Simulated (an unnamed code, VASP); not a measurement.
# Cross-check of BeSe between VASP and the unnamed code

Aim: how closely do two programs agree when they are given the same cell, functional and k mesh? The cell is taken from a series of runs on this material, whose earlier steps may have relaxed, scaled, displaced or heated it; both programs get it as it stands.

Program: the unnamed code. Level of theory: plane waves, with VASP 6.6.1 beside it; BLYP with D3(BJ). Results are calculated unless marked as measured.

### 1. Starting point

Symmetry: F-43m, No. 216, cubic system. Conventional cell: a = 5.070 Å, b = 5.070 Å, c = 5.070 Å, α = 90.00°, β = 90.00°, γ = 90.00°. Nearest to Be lie 4 Se at 2.20 Å. Nearest to Se lie 4 Be at 2.20 Å. Farther neighbours and most contacts between anions are not listed.

### 2. VASP: relaxation of cell and atoms, BLYP with D3(BJ)

The relaxed volume is the usual yardstick between codes: in a stiff, nearly cubic crystal its relative difference is about their pressure difference at one cell divided by the bulk modulus.

Lines of VASP's logs that name or quote its potential files are left out.

The input, INCAR:

```
PREC     = Accurate       # precision mode
ENCUT    = 600            # plane-wave cutoff, eV
EDIFF    = 1E-7           # SCF threshold, eV
ISMEAR   = 0              # smearing method
SIGMA    = 0.02           # smearing width, eV
LREAL    = F              # projectors in reciprocal space
LASPH    = T              # aspherical terms in the spheres
NELM     = 80             # most SCF steps
ALGO     = Normal         # electronic algorithm
ISIF     = 3              # what is computed and relaxed
LWAVE    = F              # write WAVECAR
LCHARG   = F              # write CHGCAR
GGA      = B5             # functional
ALDAX    = 1.0          
AGGAX    = 1.0          
AGGAC    = 1.0          
ALDAC    = 0.0          
IVDW     = 12             # dispersion correction
VDW_S6   = 1.0          
VDW_S8   = 2.6996       
VDW_A1   = 0.4298       
VDW_A2   = 4.2359       
IBRION   = 2              # ionic algorithm
NSW      = 80             # ionic steps
EDIFFG   = -0.005         # ionic threshold
```

The input, POSCAR:

```
BeSe
1.0
    0.0000000000      2.5350000000      2.5350000000
    2.5350000000      0.0000000000      2.5350000000
    2.5350000000      2.5350000000      0.0000000000
Be Se
1 1
Direct
    0.0000000000      0.0000000000      0.0000000000
    0.2500000000      0.2500000000      0.2500000000
```

The input, KPOINTS:

```
Automatic mesh
0
Gamma
  8 8 8
```

Potentials, in the order of the species: Be and Se (PBE family, release 64).

Started as:

```bash
> mpirun -np 1 vasp_std > vasp.out
```

Numbers of over 12 decimals in the logs are rounded to 6 here.

Log:

```text
[banner, memory and clock lines left out]
POSCAR found type information on POSCAR BeSe
 POSCAR found :  2 types and       2 ions
|                                                                             |
|                                                                             |
|     You enforced a specific xc type in the INCAR file but a different       |
|     [... a line on the potential file left out ...]
|     I HOPE YOU KNOW WHAT YOU ARE DOING!                                     |
|                                                                             |

 LDA part: xc-table for (Slater(with rela. corr.)+VWN5), standard interpolation
 POSCAR, INCAR and KPOINTS ok, starting setup
 FFT: planning ... GRIDC
 FFT: planning ... GRID_SOFT
 FFT: planning ... GRID
 WAVECAR not read
 entering main loop
N       E                     dE             d eps       ncg     rms          rms(c)
DAV:   1     0.262438273571E+02    0.26244E+02   -0.38682E+03   464   0.920E+02
DAV:   2    -0.714276900313E+01   -0.33387E+02   -0.32099E+02   632   0.129E+02
DAV:   3    -0.806892976618E+01   -0.92616E+00   -0.92616E+00   632   0.270E+01
DAV:   4    -0.807115854851E+01   -0.22288E-02   -0.22288E-02   696   0.144E+00
DAV:   5    -0.807115979781E+01   -0.12493E-05   -0.12493E-05   608   0.283E-02    0.357E+00
DAV:   6    -0.793439244615E+01    0.13677E+00   -0.11034E-01   528   0.215E+00    0.226E+00
DAV:   7    -0.788107549251E+01    0.53317E-01   -0.18860E-01   648   0.280E+00    0.361E-01
DAV:   8    -0.788183028403E+01   -0.75479E-03   -0.29395E-03   496   0.448E-01    0.639E-02
DAV:   9    -0.788195960761E+01   -0.12932E-03   -0.15706E-04   656   0.135E-01    0.310E-02
DAV:  10    -0.788196337678E+01   -0.37692E-05   -0.17053E-05   504   0.272E-02    0.720E-03
DAV:  11    -0.788196500597E+01   -0.16292E-05   -0.42661E-06   528   0.164E-02    0.395E-03
DAV:  12    -0.788196491475E+01    0.91222E-07   -0.11866E-07   592   0.271E-03
   1 F= -.93167899E+01 E0= -.93167899E+01  d E =-.931679E+01
       N       E                     dE             d eps       ncg     rms          rms(c)
DAV:   1    -0.791448385643E+01   -0.32519E-01   -0.13690E-01   488   0.235E+00    0.456E-01
DAV:   2    -0.790898920492E+01    0.54947E-02   -0.13038E-02   496   0.665E-01    0.157E-01
DAV:   3    -0.790813300158E+01    0.85620E-03   -0.41543E-03   568   0.361E-01    0.893E-02
DAV:   4    -0.790809254114E+01    0.40460E-04   -0.77654E-05   544   0.678E-02    0.476E-02
DAV:   5    -0.790808141244E+01    0.11129E-04   -0.29767E-05   560   0.403E-02    0.175E-02
DAV:   6    -0.790808161313E+01   -0.20068E-06   -0.31119E-07   520   0.564E-03    0.991E-03
DAV:   7    -0.790808178503E+01   -0.17191E-06   -0.35387E-07   480   0.329E-03    0.499E-04
DAV:   8    -0.790808178195E+01    0.30818E-08   -0.52826E-09   232   0.779E-04
   2 F= -.93181078E+01 E0= -.93181078E+01  d E =-.131786E-02
       N       E                     dE             d eps       ncg     rms          rms(c)
DAV:   1    -0.790322527162E+01    0.48565E-02   -0.62449E-03   488   0.505E-01    0.986E-02
DAV:   2    -0.790297549418E+01    0.24978E-03   -0.59104E-04   496   0.141E-01    0.335E-02
DAV:   3    -0.790293775084E+01    0.37743E-04   -0.18774E-04   568   0.768E-02    0.198E-02
DAV:   4    -0.790293654274E+01    0.12081E-05   -0.35092E-06   544   0.144E-02    0.105E-02
DAV:   5    -0.790293641290E+01    0.12985E-06   -0.13834E-06   560   0.867E-03    0.369E-03
DAV:   6    -0.790293635418E+01    0.58715E-07   -0.14141E-08   240   0.123E-03
   3 F= -.93182092E+01 E0= -.93182092E+01  d E =-.141923E-02
[... lines that VASP prints between these steps are left out, but for these:]
 reached required accuracy - stopping structural energy minimisation
```

Hardware: 1 MPI rank of an x86-64 processor (model not recorded), shared host.

Parts of OUTCAR (step 2):

```text
 ion  position               nearest neighbor table
   1  0.000  0.000  0.000-   2 2.20   2 2.20   2 2.20   2 2.20
   2  0.250  0.250  0.250-   1 2.20   1 2.20   1 2.20   1 2.20

----------------------------------------------------------------------------------------

  volume of cell :      32.5810

  direct lattice vectors                    reciprocal lattice vectors
     0.000000000  2.535000000  2.535000000    -0.197238659  0.197238659  0.197238659
     2.535000000  0.000000000  2.535000000     0.197238659 -0.197238659  0.197238659
     2.535000000  2.535000000  0.000000000     0.197238659  0.197238659 -0.197238659

 Following reciprocal coordinates:
            Coordinates               Weight
  0.000000  0.000000  0.000000      1.000000
  0.125000  0.000000  0.000000      8.000000
  0.250000  0.000000  0.000000      8.000000
  0.375000  0.000000  0.000000      8.000000
  0.500000  0.000000  0.000000      4.000000
  0.125000  0.125000  0.000000      6.000000
  0.250000  0.125000  0.000000     24.000000
  0.375000  0.125000  0.000000     24.000000
  0.500000  0.125000  0.000000     24.000000
 -0.375000  0.125000  0.000000     24.000000
 -0.250000  0.125000  0.000000     24.000000
 -0.125000  0.125000  0.000000     12.000000
  0.250000  0.250000  0.000000      6.000000
  0.375000  0.250000  0.000000     24.000000
  0.500000  0.250000  0.000000     24.000000
 -0.375000  0.250000  0.000000     24.000000
[...]
3       3.3932      2.00000
      4       3.3932      2.00000
      5       8.7885      0.00000
      6      10.0804      0.00000
      7      10.0804      0.00000
      8      12.7339      0.00000

 k-point     4 :       0.3750    0.0000    0.0000
  band No.  band energies     occupation
      1      -8.7920      2.00000
      2      -1.0737      2.00000
      3       3.0536      2.00000
      4       3.0536      2.00000
      5       8.6912      0.00000
      6      10.2078      0.00000
      7      10.2078      0.00000
      8      14.1957      0.00000

 k-point     5 :       0.5000    0.0000    0.0000
  band No.  band energies     occupation
      1      -8.5239      2.00000
      2      -1.7420      2.00000
      3       2.9301      2.00000
      4       2.9301      2.00000
      5       8.6526      0.00000
      6      10.1615      0.00000
      7      10.1615      0.00000
      8      14.4463      0.00000

 k-point     6 :       0.1250    0.1250    0.0000
  band No.  band energies     occupation
      1      -9.7011      2.00000
      2       2.9427      2.00000
      3       3.4106      2.00000
      4       3.4106      2.00000
      5       8.6710      0.00000
      6      10.1368      0.00000
      7      10.1368      0.00000
      8      10.1495      0.00000

 [... further k-points ...]

------------------------ aborting loop because EDIFF is reached ----------------------------------------

 Edisp (eV)   -1.41527

 E8    (eV) :    -0.9880

  FORCE on cell =-STRESS in cart. coord.  units (eV):
  Direction    XX          YY          ZZ          XY          YZ          ZX
  --------------------------------------------------------------------------------------
  augment    -4.27196    -4.27196    -4.27196    -0.00000    -0.00000    -0.00000
  -------------------------------------------------------------------------------------
  Total       0.00127     0.00127     0.00127     0.00000    -0.00000     0.00000
  in kB       0.06168     0.06168     0.06168     0.00000    -0.00000     0.00000
  external pressure =        0.06 kB  Pullay stress =        0.00 kB

 VOLUME and BASIS-vectors are now :
 -----------------------------------------------------------------------------
  energy-cutoff  :      600.00
  volume of cell :       33.00
      direct lattice vectors                 reciprocal lattice vectors
    -0.000000000  2.545794413  2.545794413    -0.196402348  0.196402348  0.196402348
     2.545794413 -0.000000000  2.545794413     0.196402348 -0.196402348  0.196402348
     2.545794413  2.545794413 -0.000000000     0.196402348  0.196402348 -0.196402348

 POSITION                                       TOTAL-FORCE (eV/Angst)
 -----------------------------------------------------------------------------------
      0.00000      0.00000      0.00000         0.000000      0.000000      0.000000
      1.27290      1.27290      1.27290        -0.000000     -0.000000     -0.000000
 -----------------------------------------------------------------------------------
    total drift:                                0.000000      0.000000      0.000000

  FREE ENERGIE OF THE ION-ELECTRON SYSTEM (eV)
  ---------------------------------------------------
  free  energy   TOTEN  =        -9.3182091806 eV

  energy  without entropy=       -9.3182091806  energy(sigma->0) =       -9.31820918

 reached required accuracy - stopping structural energy minimisation

[... 18 further parts left out ...]
```

### 3. The unnamed code: relaxation of cell and atoms, BLYP with D3(BJ)

The unnamed code runs on its default PAW (the set named soft_2) files.

The same cell, functional (in two slightly different forms), mesh and smearing now go to the unnamed code, which takes its cutoff from its data sets.

The input, input.yaml:

```yaml
crystal:
  lattice:
    - [0.0, 2.535, 2.535]
    - [2.535, 0.0, 2.535]
    - [2.535, 2.535, 0.0]
  atoms:
    - { symbol: Be, position: [0.0, 0.0, 0.0] }
    - { symbol: Se, position: [0.25, 0.25, 0.25] }
kpoints:
  mp_grid: { grid: [8, 8, 8] }
hamiltonian:
  xc: blyp
  dispersion: d3bj
scf:
  occupations: { method: gaussian, width: 0.02 }
output:
  forces: true
  stress: true
  eigenvalues: true
relax:
  adjacent_minimum: "off"
  f_tol: 0.005
  max_steps: 60
  cell: { stress_tol: 0.03 }
```

Started as:

```bash
> dft run input.yaml --threads 4 --pin off --max-ram 8192MiB --backend cpu --events-out ev --progress --plain --runs-dir out
```

Log:

```text
Engine: dft, aarch64-unknown-linux-gnu
Pseudopotentials: kind: paw
Pseudopotential: Be, paw, valence charge 2, recommended cutoff 420 eV (normal), Be.paw
Pseudopotential: Se, paw, valence charge 16, recommended cutoff 420 eV (normal), Se.paw
Functional definition: BLYP
  parameter beta = 0.0042
  parameter a = 0.04918
  parameter b = 0.132
  parameter c = 0.2533
  parameter d = 0.349
  exchange = b88_x(beta = beta)
  correlation = lyp_c(a = a, b = b, c = c, d = d)
Crystal: 2 atoms, lattice volume = 32.581 Å³
Basis set: ecut = 420 eV, 609 PW (Γ), exchange–correlation on 48×48×48 points (8 copies of the dense FFT grid, shifted against one another)
Bands: 13, of which v1, the nominal top of the filled ones, is band 9 counted from 1 (8 counted from 0)
Symmetry: 24 space group operations
Space group: F-43m (ITA 216), of the structure as read, at distance tolerance 3.2e-5 Å
k-points: 29 of 512 (time reversal used)
Non-local potential: Be, projectors of the file, l = 0: 2, l = 1: 2, l = 2: 1
Non-local potential: Se, projectors of the file, l = 0: 2, l = 1: 2, l = 2: 3, l = 3: 1
PAW form: soft (Blöchl's): semilocal exchange-correlation on the pseudo side does not see the compensation charge
PAW frozen core: Be, regenerated for the run's functional, and the local potential with it (the file was generated under x = pbe(κ = 0.804, μ = 0.219515), c = pbe(β = 0.066725))
PAW frozen core: Se, regenerated for the run's functional, and the local potential with it (the file was generated under x = pbe(κ = 0.804, μ = 0.219515), c = pbe(β = 0.066725))
PAW one-centre angular grid: Be, 110 points (default); XC on 64 Gauss nodes
PAW one-centre angular grid: Se, 590 points (default); XC on 64 Gauss nodes
Initial density: superposition of atomic densities (neutral atoms: chi_scale 0, normalization atom), corrected by the library's trained network
Initial wavefunctions: pseudopotential atomic-orbital guess
Functional: x = b88, c = lyp
SCF iter   1: F=—  HF=-5576.242660 eV  |F-HF|=—  |Δ(HF+E_count)|=         —  Δρ=7.32e-3  dr2=2.03e-2  ethr=1.77e-3  ⟨swp⟩=6.3  Hψ=2382  notcnv=0
preconditioner: auto → none  [insulator: Δε(μ)=2.916 eV  Ē_g=12.562 eV  σ=0.020 eV  W_gap=1.00  n_scr=8 (ndim 8)  ℏωp=18.4 eV  f_vac=0.008  D(μ)=0.00/eV (n_scr^D=0)  ε∞_Penn≈3.1]
SCF iter   2: F=—  HF=-5576.235741 eV  |F-HF|=—  |Δ(HF+E_count)|=   6.92e-3  Δρ=1.67e-3  dr2=9.74e-4  ethr=1.13e-4  ⟨swp⟩=2.2  Hψ=794  notcnv=0
SCF iter   3: F=—  HF=-5576.235183 eV  |F-HF|=—  |Δ(HF+E_count)|=   5.58e-4  Δρ=6.80e-4  dr2=1.37e-4  ethr=5.41e-6  ⟨swp⟩=2.0  Hψ=754  notcnv=0
SCF iter   4: F=—  HF=-5576.235147 eV  |F-HF|=—  |Δ(HF+E_count)|=   3.56e-5  Δρ=9.88e-5  dr2=1.43e-6  ethr=7.62e-7  ⟨swp⟩=2.0  Hψ=493  notcnv=0
SCF iter   5: F=—  HF=-5576.235168 eV  |F-HF|=—  |Δ(HF+E_count)|=   2.10e-5  Δρ=2.99e-5  dr2=1.20e-7  ethr=7.94e-9  ⟨swp⟩=2.0  Hψ=498  notcnv=0
SCF iter   6: F=-5576.235169 eV  HF=-5576.235169 eV  |F-HF|=5.67e-10  |Δ(HF+E_count)|=   2.93e-7  Δρ=1.49e-6  dr2=3.22e-10  ethr=5.56e-10  ⟨swp⟩=5.0  Hψ=1643  notcnv=0
SCF 1 converged in 6 iterations: F = -5576.235169 eV  dr2 = 3.22e-10
  greatest PAW one-centre occupation: 1.000 electrons in one spin orbital (limit 2), on the Se atom at site 1 (counted from 0), in its partial waves of l = 2
relax step   1: F+E_penalty+E_count = -5576.23516866 eV  Δ(F+E_penalty+E_count) = +0.000e0 eV  max|allowed force component| = 1.908e-16 eV/Å  Δτ_max = 0.0000 Å  P = +0.859 GPa  Ω = 32.581 Å³  (6 SCF iters, dr2 threshold 1.00e-7 eV, accepted)
[...]
relax step   2: F+E_penalty+E_count = -5576.23596351 eV  Δ(F+E_penalty+E_count) = -7.949e-4 eV  max|allowed force component| = 1.139e-16 eV/Å  Δτ_max = 0.0000 Å  P = +0.196 GPa  Ω = 32.833 Å³  energy of the carried Pulay correction = -3.306e-5 eV  (4 SCF iters, dr2 threshold 2.00e-7 eV, accepted)
[...]
relax step   3: F+E_penalty+E_count = -5576.23600054 eV  Δ(F+E_penalty+E_count) = -3.703e-5 eV  max|allowed force component| = 1.042e-16 eV/Å  Δτ_max = 0.0000 Å  P = +0.003 GPa  Ω = 32.909 Å³  energy of the carried Pulay correction = -4.289e-5 eV  (3 SCF iters, dr2 threshold 9.61e-8 eV, accepted)
[...]
relax step   4: F+E_penalty+E_count = -5576.23605084 eV  Δ(F+E_penalty+E_count) = -5.030e-5 eV  max|allowed force component| = 7.683e-17 eV/Å  Δτ_max = 0.0000 Å  P = +0.004 GPa  Ω = 32.909 Å³  stress off target by 3.90e-3 GPa  SCF on the basis re-selected at this cell (its energy is not comparable with the rows above)  (5 SCF iters)
basis re-selected at this cell: Δ(F+E_penalty+E_count) = -5.030e-5 eV, ΔP = +0.001 GPa vs the last step (what re-selecting the basis moved, of the pressure what is left beyond the Pulay correction that the steps carried, after the strain that the cell walked since its last selection, with what the two solves' SCF thresholds leave and, on support functions, any second-order correction that the steps lacked; it is no measure of the basis error at this ecutwfc). The dense FFT grid was sized anew with the basis: this SCF ran on 25×25×25 points, the steps before it on 24×24×24, so part of this shift can come from that change (see relax.cell in the input reference). [rest of the remark cut]
SCF converged after 5 iterations
Free energy (F): -5576.236051 eV
Harris-Foulkes:  -5576.236051 eV  (|F-HF|=9.46e-11)
Internal energy: -5576.236051 eV  (E = F + TS)
E sigma→0 (E₀):  -5576.236051 eV
Fermi energy:    9.203332 eV
--- Per-component energies (eV) ---
  E_band       = -369.078700
  E_kinetic    = 141.892223
  E_local      = -2492.352008  (includes V_loc(G=0)·N_el)
  E_nonlocal   = -594.862214
  E_hartree    = 1237.160749
  E_xc         = -123.157137
  E_vxc        = -117.206233  (∫ρ·V_xc dr)
  E_paw        = -1983.922222  (= ΣΔE_a)
  E_vpaw       = 219.128594  (= ΣTr[D̂ρ^β])
  E_aug_tail   = -0.000579  (compensation charges beyond the density's cutoff)
  E_ewald      = -1759.836547
  E_disp       = -1.419596  (pairwise vdW)
  E_core_change = 0.261280  (= ΣΔE_core)
  E_smearing   = -0.000000  (= −TS)
  E_closure    = 0.000000  (closes the sum)
  Σ components = -5576.236051   (vs F -5576.236051, Δ=0.00e0)
--- Forces (eV/Å), atoms counted from 1 ---
  atom   1  Be    -0.00000000    -0.00000000    -0.00000000
  atom   2  Se    -0.00000000    -0.00000000    -0.00000000
  max |Σ_I F_I| component: 1.63e-16 eV/Å
--- Stress (GPa, compression-positive) ---
        0.003902       0.000000      -0.000000
        0.000000       0.003902       0.000000
       -0.000000       0.000000       0.003902
  P = ⅓ Tr σ = 0.0039 GPa (0.039 kbar)
--- Band table (eV; the first three rows and the last of 29) ---
  k-point 0: bands = [... 5 lower, -6.2067, 7.7845, 7.7845, 7.7845, 12.5940, 12.9100, 12.9100, 12.9100]
  k-point 1: bands = [... 5 lower, -6.0492, 6.4762, 7.5678, 7.5678, 12.6328, 13.2692, 13.2692, 14.2242]
  k-point 2: bands = [... 5 lower, -5.6205, 4.3561, 7.1419, 7.1419, 12.5353, 13.8373, 13.8373, 16.4863]
  k-point 28: bands = [... 5 lower, -4.3126, 3.3312, 3.9067, 4.4369, 14.2110, 15.1601, 15.3429, 16.0952]
--- Relaxed structure (3 steps of the walk, 3 accepted, 1 SCFs on fresh bases) ---
  F+E_penalty+E_count = -5576.23605084 eV   max|allowed force component| = 7.683e-17 eV/Å   (the final SCF, on the basis selected at the relaxed cell)
  cell:  # Å, volume = 32.9085 Å³
    - [0, 2.543467, 2.543467]
    - [2.543467, 0, 2.543467]
    - [2.543467, 2.543467, 0]
  atoms:
    - { symbol: Be, position: [0, 0, 0] }
    - { symbol: Se, position: [0.250000, 0.250000, 0.250000] }
```

The job ended after 1.7 s (4 threads of Arm Neoverse V2, shared host; peak memory 0.32 GiB).

### 4. Comparison

Known differences besides the potentials themselves: the data sets hold 18 valence electrons in the unnamed code (on its default PAW (the set named soft_2) files) and 8 in VASP; the cutoff is 420 eV in the unnamed code and 600 eV in VASP; the unnamed code makes its cores anew for this functional, VASP keeps those of its PBE data sets; VASP's log shows a relativistic correction to its local exchange, the unnamed code's none; the unnamed code adds a Pulay correction to the stress that steers its cell, VASP none. Total energies have different zeros and are not compared.

Compared:

```csv
quantity,unnamed code,VASP,difference
volume (Å³),32.91,33.00,-0.27 %
"edge a after relaxation, in the typed setting (Å)",3.597,3.600,-0.09 %
```

### 5. Results

```json
{
 "difference in volume (relaxation of cell and atoms, BLYP with D3(BJ))": "-0.27 %"
}
```

What this shows: The difference in volume is -0.27 % (relaxation of cell and atoms, BLYP with D3(BJ)), within the 1.2 % picked in this series as the mark of a large difference, as far as the stopping tolerances let one tell. The data sets hold unlike numbers of valence electrons (18 in the unnamed code and 8 in VASP), so part of the differences may come from the potentials. How closely two codes agree says nothing of how well the functional describes the real material.

[Lines on the potential files, build, host, timing and source positions are cut from VASP's logs without a mark.]

[Logs are printed without paths, hosts, clocks, repeated set-up lines and the standing remarks that a program may print on its own settings, such as how far it seeks lower states.]

[Hosts, paths, dates, database ids (printed as entryN), source tags and the programs' standing remarks are cut or masked in the printed files.]

[VASP runs that did not converge can be left out without a line of their own.]
